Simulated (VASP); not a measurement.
# FeSbS (P2_1/c) in VASP: single point with LDA

Aim: the single point of FeSbS with LDA.

Everything below comes from runs of VASP 6.6.1. Logs are shortened: lines on timing, memory, paths and dates and some standing lists are left out, and cuts for length are marked.

## 1. The cell of the first run

It takes space group P2_1/c (No. 14, monoclinic). Conventional cell: a = 6.020 Å, b = 5.930 Å, c = 6.020 Å, α = 90.00°, β = 112.13°, γ = 90.00°. Within 2.9 Å of Fe (site symmetry 1) lie 3 S at 2.22 to 2.24 Å and 3 Sb at 2.55 to 2.59 Å and 1 Fe at 2.69 Å. Within 3.6 Å of Sb (site symmetry 1) lie 3 Fe at 2.55 to 2.59 Å and 7 S at 2.61 to 3.52 Å and 5 Sb at 3.20 to 3.48 Å. Within 2.9 Å of S (site symmetry 1) lie 3 Fe at 2.22 to 2.24 Å and 1 Sb at 2.61 Å.

## 2. Single point, LDA

INCAR

```
SYSTEM = FeSbS
PREC     = Accurate       ! precision mode
ENCUT    = 520            ! plane-wave cutoff, eV
EDIFF    = 1E-6           ! SCF threshold, eV
ISMEAR   = 0              ! smearing method
SIGMA    = 0.01           ! smearing width, eV
LREAL    = .FALSE.        ! projectors in reciprocal space
LASPH    = .TRUE.         ! aspherical terms in the spheres
NELM     = 80             ! most SCF steps
ALGO     = Normal         ! electronic algorithm
ISIF     = 2              ! what is computed and relaxed
LWAVE    = .FALSE.        ! write WAVECAR
LCHARG   = .FALSE.        ! write CHGCAR
GGA      = CA             ! functional
NBANDS   = 50             ! bands
```

KPOINTS

```
Automatic mesh
0
G
  4 2 4
  0 0 0
```

POSCAR

```
FeSbS
1.0
    6.0200000000      0.0000000000      0.0000000000
    0.0000000000      5.9300000000      0.0000000000
   -2.2677902316      0.0000000000      5.5765157101
Fe Sb S
4 4 4
Direct
    0.7000000000      0.9850000000      0.7000000000
    0.3000000000      0.4850000000      0.8000000000
    0.3000000000      0.0150000000      0.3000000000
    0.7000000000      0.5150000000      0.2000000000
    0.1480000000      0.8700000000      0.8680000000
    0.8520000000      0.3700000000      0.6320000000
    0.8520000000      0.1300000000      0.1320000000
    0.1480000000      0.6300000000      0.3680000000
    0.6450000000      0.8560000000      0.3330000000
    0.3550000000      0.3560000000      0.1670000000
    0.3550000000      0.1440000000      0.6670000000
    0.6450000000      0.6440000000      0.8330000000
```

Potentials or basis: VASP PAW LDA potentials, release 64 (Fe, Sb, S).

On the command line:

```
$ cat potpaw_LDA.64/Fe/POTCAR potpaw_LDA.64/Sb/POTCAR potpaw_LDA.64/S/POTCAR > POTCAR
$ mpirun -np 1 vasp_std > vasp.out
```

OUTCAR:

```text
SYSTEM = FeSbS
   PREC = Accurate
   ENCUT = 520
   EDIFF = 1E-6
   ISMEAR = 0
   LREAL = .FALSE.
   LASPH = .TRUE.
   NELM = 80
   ISIF = 2
   GGA = CA

 ion  position               nearest neighbor table
   1  0.700  0.985  0.700-  11 2.22   9 2.24  12 2.24   6 2.55   7 2.56   5 2.59   3 2.69
   2  0.300  0.485  0.800-  12 2.22  10 2.24  11 2.24   5 2.55   8 2.56   6 2.59   4 2.69
   3  0.300  0.015  0.300-   9 2.22  11 2.24  10 2.24   8 2.55   5 2.56   7 2.59   1 2.69
   4  0.700  0.515  0.200-  10 2.22  12 2.24   9 2.24   7 2.55   6 2.56   8 2.59   2 2.69
   5  0.148  0.870  0.868-   2 2.55   3 2.56   1 2.59  11 2.61   7 3.20   9 3.24  12 3.24   8 3.33
                             8 3.33   6 3.48   6 3.48
   6  0.852  0.370  0.632-   1 2.55   4 2.56   2 2.59  12 2.61   8 3.20  10 3.24  11 3.24   7 3.33
                             7 3.33   5 3.48   5 3.48
   7  0.852  0.130  0.132-   4 2.55   1 2.56   3 2.59   9 2.61   5 3.20  11 3.24  10 3.24   6 3.33
                             6 3.33   8 3.48   8 3.48
   8  0.148  0.630  0.368-   3 2.55   2 2.56   4 2.59  10 2.61   6 3.20  12 3.24   9 3.24   5 3.33
                             5 3.33   7 3.48   7 3.48
   9  0.645  0.856  0.333-   3 2.22   1 2.24   4 2.24   7 2.61   5 3.24   8 3.24
  10  0.355  0.356  0.167-   4 2.22   2 2.24   3 2.24   8 2.61   6 3.24   7 3.24
  11  0.355  0.144  0.667-   1 2.22   3 2.24   2 2.24   5 2.61   7 3.24   6 3.24
  12  0.645  0.644  0.833-   2 2.22   4 2.24   1 2.24   6 2.61   8 3.24   5 3.24

  LATTYP: Found a base centered orthorhombic cell.
 ALAT       =     6.7213544477
 B/A-ratio  =     1.4861950835
 C/A-ratio  =     0.8822626520

  Lattice vectors:

 A1 = (  -2.2677902316,   0.0000000000,   5.5765157101)
 A2 = (   6.0200000000,   0.0000000000,   0.0000000000)
 A3 = (   0.0000000000,   5.9300000000,   0.0000000000)

Analysis of symmetry for initial positions (statically):
=====================================================================
 Subroutine PRICEL returns:
 Original cell was already a primitive cell.

 Routine SETGRP: Setting up the symmetry group for a
 base centered orthorhombic supercell.

 Subroutine GETGRP returns: Found  4 space group operations
 (whereof  2 operations were pure point group operations)
 out of a pool of  8 trial point group operations.

The static configuration has the point symmetry S_2 .
 The point group associated with its full space group is C_2h.

Analysis of symmetry for dynamics (positions and initial velocities):
=====================================================================
 Subroutine PRICEL returns:
 Original cell was already a primitive cell.

 Routine SETGRP: Setting up the symmetry group for a
 base centered orthorhombic supercell.

 Subroutine GETGRP returns: Found  4 space group operations
[... 137 lines left out ...]
   IMIX   =      4    mixing-type and parameters
     AMIX     =   0.40;   BMIX     =  1.00
     AMIX_MAG =   1.60;   BMIX_MAG =  1.00
  volume/ion in A,a.u.               =      16.59       111.95
  Fermi-wavevector in a.u.,A,eV,Ry     =   1.187612  2.244262 19.189967  1.410423
  Thomas-Fermi vector in A             =   2.323760
   LORBIT       =      0    0 simple, 1 ext, 2 COOP (PROOUT), +10 PAW based schemes
   GGA     = CA    functional components
   LHFCALC =     F    Hartree Fock is set to
   AEXX    =    0.0000 exact exchange contribution
   IVDW    =     0    specifies the selected vdW correction
   LEPSILON=     F    determine dielectric tensor
   LRPA    =     F    only Hartree local field effects (RPA)
 non-spin polarized calculation
 Gauss-broadening in eV      SIGMA  =   0.01
  energy-cutoff  :      520.00
  volume of cell :      199.07
 maximum number of plane-waves:      5388
 NGX is ok and might be reduce to    48
   NGX = 23   NGY = 23   NGZ = 23

 number of electron      76.0000004 magnetization

 Free energy of the ion-electron system (eV)
  ---------------------------------------------------
  ext. energy  EPLUGINS =         0.00000000
  ---------------------------------------------------
  free energy    TOTEN  =       -81.63280733 eV

  energy without entropy =      -81.63280733  energy(sigma->0) =      -81.63280733

 E-fermi :   8.4008     XC(G=0): -11.5834

 val. band max:        8.3432149895   @ k =   0.5000   0.0000   0.0000
 cond. band min:       8.7835760513   @ k =   0.5000   0.5000   0.5000
 fundamental gap:      0.4403610618
 Fermi energy:         8.4007729985

 k-point     1 :       0.0000    0.0000    0.0000
  band No.  band energies     occupation
      1      -6.7982      2.00000
      2      -5.2798      2.00000
      3      -5.1390      2.00000
      4      -4.9327      2.00000
      5      -1.7788      2.00000
      6      -1.1354      2.00000
[... 1049 lines left out ...]
     49      11.8125      0.00000
     50      11.9303      0.00000

------------------------ aborting loop because EDIFF is reached ----------------------------------------

  FORCE on cell =-STRESS in cart. coord.  units (eV):
  Direction    XX          YY          ZZ          XY          YZ          ZX
  --------------------------------------------------------------------------------------
  -------------------------------------------------------------------------------------
  Total       -9.2201828    -10.2115497    -10.1725732      0.0000000      0.0000000     -0.6623304
  in kB      -74.2054836    -82.1841606    -81.8704714      0.0000000      0.0000000     -5.3305394
  external PRESSURE =     -79.4200385 kB  Pullay stress =       0.0000000 kB

 VOLUME and BASIS-vectors are now :
 -----------------------------------------------------------------------------
  energy-cutoff  :      520.00
  volume of cell :      199.07
      direct lattice vectors                 reciprocal lattice vectors
     6.020000000  0.000000000  0.000000000     0.166112957  0.000000000  0.067552816
     0.000000000  5.930000000  0.000000000     0.000000000  0.168634064  0.000000000
    -2.267790232  0.000000000  5.576515710     0.000000000  0.000000000  0.179323444

 POSITION                                       TOTAL-FORCE (eV/Angst)
 -----------------------------------------------------------------------------------
      2.62655      5.84105      3.90356        -0.185338     -0.094177     -0.275847
     -0.00823      2.87605      4.46121         0.185338     -0.094177      0.275847
      1.12566      0.08895      1.67295         0.185338      0.094177      0.275847
      3.76044      3.05395      1.11530        -0.185338      0.094177     -0.275847
     -1.07748      5.15910      4.84042        -0.018135     -0.139828      0.058832
      3.69580      2.19410      3.52436         0.018135     -0.139828     -0.058832
      4.82969      0.77090      0.73610         0.018135      0.139828     -0.058832
      0.05641      3.73590      2.05216        -0.018135      0.139828      0.058832
      3.12773      5.07608      1.85698        -0.361340      0.169909      0.085305
      1.75838      2.11108      0.93128         0.361340      0.169909     -0.085305
      0.62448      0.85392      3.71954         0.361340     -0.169909     -0.085305
      1.99383      3.81892      4.64524        -0.361340     -0.169909      0.085305
 -----------------------------------------------------------------------------------
    total drift:                               -0.000000      0.000000      0.000000

  FREE ENERGIE OF THE ION-ELECTRON SYSTEM (eV)
  ---------------------------------------------------
  free  energy   TOTEN  =       -81.6328073259 eV

  energy  without entropy=      -81.6328073259  energy(sigma->0) =      -81.63280733
```

stdout:

```text
POSCAR found type information on POSCAR FeSbS
 POSCAR found :  3 types and      12 ions
 scaLAPACK will be used
 LDA part: xc-table for (Slater(with rela. corr.)+CA(PZ))
 , standard interpolation
 POSCAR, INCAR and KPOINTS ok, starting setup
 FFT: planning ... GRIDC
 FFT: planning ... GRID_SOFT
 FFT: planning ... GRID
 WAVECAR not read
 entering main loop
```

Wall time 2.7 min (1 thread of Intel Xeon Platinum 8488C (Sapphire Rapids), shared host); peak memory 0.36 GiB.

Results:

- Free energy: -81.6328 eV
- Pressure: -7.9 GPa
- Largest force: 0.408 eV/Å
- Band gap on the k mesh: 0.44 eV (least direct gap 0.55 eV)

Forces in eV/Å, atoms in the order of the input:
```
Fe  -0.185 -0.094 -0.276
Fe   0.185 -0.094  0.276
Fe   0.185  0.094  0.276
Fe  -0.185  0.094 -0.276
Sb  -0.018 -0.140  0.059
Sb   0.018 -0.140 -0.059
Sb   0.018  0.140 -0.059
Sb  -0.018  0.140  0.059
S   -0.361  0.170  0.085
S    0.361  0.170 -0.085
S    0.361 -0.170 -0.085
S   -0.361 -0.170  0.085
```

Stress tensor (GPa, compression positive):
```
-7.42  0.00 -0.53
 0.00 -8.22  0.00
-0.53  0.00 -8.19
```

Caveat: the k points lie up to 0.53 Å⁻¹ apart; spin-orbit coupling is left out, which moves the levels of the heavy elements.
